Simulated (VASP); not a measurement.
# B15HN16 (a cell with a defect) in VASP: notebook, part 2 of 2

VASP 6.6.1. The steps go on from the part before.

## Step 4: Single point, PBE, collinear spin

File INCAR:

```
PREC = Accurate
ENCUT = 520
EDIFF = 1E-6
ISMEAR = -1
SIGMA = 0.01
LREAL = Auto
LASPH = True
NELM = 200
ALGO = Normal
ISIF = 2
LWAVE = False
LCHARG = False
ISPIN = 2
MAGMOM = 0 0 0 0 0 0 0 0 0 0 0 0 0 0 0 0.01 0.03 0.02 0.03 0.03 0.16 0.14 0.03 0.02 0.15 0.02 0.01 0.03 0.03 0.01 0.01 0
LORBIT = 11
NUPDOWN = 1.0
GGA = PE
NBANDS = 89
NELECT = 127.0
GGA_COMPAT = False
```

File KPOINTS:

```
regular mesh
0
Gamma
  1 1 1
```

File POSCAR:

```
B15HN16
1.0
   -3.6241103844      3.6241103844     -3.6241103844
    3.6241103844      3.6241103844      3.6241103844
    3.6241103844     -3.6241103844     -3.6241103844
B N H
15 16 1
Direct
   -0.0033719053     -0.0035602991     -0.0046592715
    0.0045664338      0.2505514575      0.7498176028
    0.0056855856      0.5024560893      0.5007074243
   -0.0030119491      0.7459801756      0.2467409475
    0.2509799812      0.0053497492      0.7521088033
    0.2505686295      0.5000041185      0.2545950222
    0.2499376734      0.7493571602     -0.0003561459
    0.5003185150      0.0045584468      0.5004354788
    0.5023905390      0.2507623430      0.2555764507
    0.4957389592      0.4951679979     -0.0030254150
    0.4948489799      0.7466261561      0.7450658010
    0.7459768664     -0.0031497565      0.2465746760
    0.7497602300      0.2497522058     -0.0007383211
    0.7468824344      0.4952204877      0.7447469993
    0.7495160973      0.7497082431      0.4996296908
   -0.0165647841     -0.0166076875      0.2330070250
   -0.0013888800      0.2492871700      0.0013683518
    0.0047089015      0.5019469501      0.7515339433
   -0.0016362407      0.7531076911      0.4995925415
    0.2497693945     -0.0017916088      0.0028869332
    0.2510608011      0.2504465716      0.7733720501
    0.2502455736      0.5228385747      0.5007104270
    0.2495268212      0.7515154004      0.2484387206
    0.5017242359      0.0045146006      0.7518427492
    0.5231133889      0.2506095645      0.5003445806
    0.5020047997      0.5015455570      0.2545208007
    0.4977753449      0.7486321035     -0.0013587061
    0.7517621532     -0.0014830401      0.4992504315
    0.7531123708      0.2497139861      0.2481519975
    0.7488897083      0.4976930214     -0.0013979585
    0.7485839834      0.7485048980      0.7472948313
    0.1487062742      0.1493493503      0.3970949145
```

Potentials or basis: VASP PAW PBE potentials, release 64 (B, N, H).

On the command line:

```sh
$ cat potpaw_PBE.64/B/POTCAR potpaw_PBE.64/N/POTCAR potpaw_PBE.64/H/POTCAR > POTCAR
$ mpirun -np 1 vasp_gam > vasp.out
```

OUTCAR:

```text
PREC = Accurate
   ENCUT = 520
   EDIFF = 1E-6
   ISMEAR = -1
   LREAL = Auto
   LASPH = True
   NELM = 200
   ISIF = 2
   ISPIN = 2
   LORBIT = 11
   NUPDOWN = 1.0
   GGA = PE
   NELECT = 127.0

 ion  position               nearest neighbor table
   1  0.997  0.996  0.995-  16 1.55  31 1.56  20 1.57  17 1.57
   2  0.005  0.251  0.750-  21 1.50  18 1.57  28 1.58  17 1.59
   3  0.006  0.502  0.501-  22 1.50  18 1.58  29 1.59  19 1.59
   4  0.997  0.746  0.247-  16 1.55  30 1.56  19 1.57  23 1.57
   5  0.251  0.005  0.752-  21 1.50  24 1.58  19 1.58  20 1.59
   6  0.251  0.500  0.255-  22 1.50  26 1.58  17 1.58  23 1.59
[... 12 lines left out ...]
  19  0.998  0.753  0.500-  15 1.56   4 1.57   5 1.58   3 1.59
  20  0.250  0.998  0.003-   7 1.56   1 1.57   9 1.59   5 1.59
  21  0.251  0.250  0.773-  10 1.50   5 1.50   2 1.50
  22  0.250  0.523  0.501-  11 1.50   3 1.50   6 1.50
  23  0.250  0.752  0.248-   7 1.56   4 1.57   8 1.58   6 1.59
  24  0.502  0.005  0.752-  13 1.55   8 1.58   5 1.58  11 1.59
  25  0.523  0.251  0.500-  14 1.50   9 1.50   8 1.50
  26  0.502  0.502  0.255-  15 1.55   6 1.58   9 1.58  10 1.59
  27  0.498  0.749  0.999-  12 1.56   7 1.56  11 1.58  10 1.58
  28  0.752  0.999  0.499-  15 1.56  12 1.57   2 1.58   8 1.59
  29  0.753  0.250  0.248-  13 1.56  12 1.57   3 1.59   9 1.59
  30  0.749  0.498  0.999-   4 1.56  13 1.56  10 1.58  14 1.58
  31  0.749  0.749  0.747-   1 1.56  15 1.56  14 1.58  11 1.58
  32  0.149  0.149  0.397-  16 1.04

  LATTYP: Found a body centered cubic cell.
 ALAT       =     7.2482207688

[... 414 lines left out ...]
    -3.624110384  3.624110384 -3.624110384     0.000000000  0.137964893 -0.137964893
     3.624110384  3.624110384  3.624110384     0.137964893  0.137964893  0.000000000
     3.624110384 -3.624110384 -3.624110384     0.137964893  0.000000000 -0.137964893

 POSITION                                       TOTAL-FORCE (eV/Angst)
 -----------------------------------------------------------------------------------
      3.60654      3.61587     -3.60791        -0.026611      0.104383      0.031160
      3.60890     -1.79285     -1.82594        -0.045964      0.062177     -0.055389
      3.61497      0.02694     -0.01427        -0.113399     -0.146463     -0.068384
     -0.01546      5.42249     -1.80390        -0.026625     -0.026134     -0.102174
      1.83553     -1.79676     -3.61592        -0.142207      0.075820      0.120571
      1.82666      1.79748     -0.01870         0.046965     -0.039497     -0.057343
[... 24 lines left out ...]
      2.70799      2.71734     -2.70857         0.056282     -0.187291     -0.029738
      1.44145     -0.35893     -1.43679         0.036655      0.013345     -0.055494
 -----------------------------------------------------------------------------------
    total drift:                                0.006140     -0.000474     -0.000881

  FREE ENERGIE OF THE ION-ELECTRON SYSTEM (eV)
  ---------------------------------------------------
  free  energy   TOTEN  =      -259.5557209162 eV

  energy  without entropy=     -259.5419056188  energy(sigma->0) =     -259.54881327

 total charge

# of ion       s       p       d       tot
------------------------------------------
    1        0.681   1.382   0.000   2.063
    2        0.679   1.376   0.000   2.056
    3        0.680   1.379   0.000   2.059
    4        0.681   1.381   0.000   2.062
    5        0.680   1.378   0.000   2.059
    6        0.679   1.375   0.000   2.055
[... 24 lines left out ...]
   31        1.206   2.784   0.000   3.991
   32        0.604   0.098   0.000   0.702
--------------------------------------------------
tot         30.183  65.308   0.000  95.491

 magnetization (x)

# of ion       s       p       d       tot
------------------------------------------
    1       -0.001  -0.001   0.000  -0.001
    2       -0.002  -0.003   0.000  -0.005
    3       -0.002  -0.003   0.000  -0.004
    4       -0.001  -0.001   0.000  -0.001
    5       -0.002  -0.003   0.000  -0.005
    6       -0.002  -0.003   0.000  -0.004
[... 24 lines left out ...]
   31        0.000   0.009   0.000   0.009
   32       -0.000  -0.000   0.000  -0.001
--------------------------------------------------
tot          0.016   0.752   0.000   0.768
```

OSZICAR:

```text
N       E                     dE             d eps       ncg     rms          rms(c)
DAV:   1     0.102698074071E+04    0.10270E+04   -0.78993E+04   356   0.148E+03
DAV:   2    -0.206483600762E+03   -0.12335E+04   -0.11656E+04   486   0.382E+02
[... 15 lines left out ...]
DAV:  18    -0.259555828825E+03   -0.18555E-03   -0.59585E-04   408   0.975E-02    0.333E-01
DAV:  19    -0.259555685201E+03    0.14362E-03   -0.26639E-03   480   0.872E-02    0.175E-01
DAV:  20    -0.259555739382E+03   -0.54181E-04   -0.19293E-04   416   0.489E-02    0.133E-01
DAV:  21    -0.259555710218E+03    0.29164E-04   -0.13189E-04   464   0.256E-02    0.384E-02
DAV:  22    -0.259555720255E+03   -0.10037E-04   -0.11532E-05   424   0.158E-02    0.808E-03
DAV:  23    -0.259555720916E+03   -0.66130E-06   -0.14693E-06   240   0.465E-03
   1 F= -.25955572E+03 E0= -.25954881E+03  d E =-.138153E-01  mag=     1.0000
```

stdout:

```text
POSCAR found type information on POSCAR B N H
 POSCAR found :  3 types and      32 ions
 scaLAPACK will be used
 LDA part: xc-table for (Slater+PW92), standard interpolation
 POSCAR, INCAR and KPOINTS ok, starting setup
 FFT: planning ... GRIDC
 FFT: planning ... GRID_SOFT
 FFT: planning ... GRID
 WAVECAR not read
 entering main loop
 the old and the new charge density differ
 old charge density:   126.00000 new  127.00000
    0.276E+01
```

Run time: 2.3 min. Hardware: 1 thread of Intel Xeon 8481C, shared host; peak memory 0.39 GiB.

Results:

```
Free energy                                           : -259.5557 eV
Largest force                                         : 0.244 eV/Å
Net moment                                            : 1.00 μB per cell
Site moments                                          : B -0.00, -0.01, +0.00 (each value once); N +0.02, +0.03, +0.18, +0.16, +0.17, +0.01 (each value once); H -0.00 μB
Valence electrons inside the program's atomic spheres : B 2.06, 2.08 (each value once); N 4.06, 3.98, 3.99 (each value once); H 0.70
```

Forces in eV/Å, atoms in the order of the input:
```
B   -0.027  0.104  0.031
B   -0.046  0.062 -0.055
B   -0.113 -0.146 -0.068
B   -0.027 -0.026 -0.102
B   -0.142  0.076  0.121
B    0.047 -0.039 -0.057
B   -0.054 -0.014 -0.020
B    0.054  0.056  0.042
B    0.070 -0.113  0.168
B   -0.022 -0.081  0.090
B   -0.086 -0.021  0.068
B    0.099 -0.032  0.025
B   -0.004  0.018  0.055
B   -0.068 -0.086  0.024
B    0.023 -0.041  0.003
N    0.141  0.142 -0.139
N    0.032 -0.094 -0.201
N   -0.097  0.032 -0.003
N   -0.037  0.153 -0.029
N    0.153  0.031  0.038
N    0.048  0.028  0.080
N   -0.087  0.052 -0.030
N    0.209  0.039  0.097
N    0.027  0.015  0.095
N    0.028 -0.086 -0.056
N    0.004 -0.096 -0.027
N   -0.185  0.027 -0.054
N   -0.096  0.196 -0.030
N    0.031 -0.035 -0.161
N    0.029  0.053  0.182
N    0.056 -0.187 -0.030
H    0.037  0.013 -0.055
```

Caveat: the k points lie up to 1.23 Å⁻¹ apart, too coarse for converged energies, forces and pressures; the cell carries a net charge on a neutralising background, which shifts energy and pressure; the total moment is fixed, so each spin has its own Fermi level and the state may be an excited one.
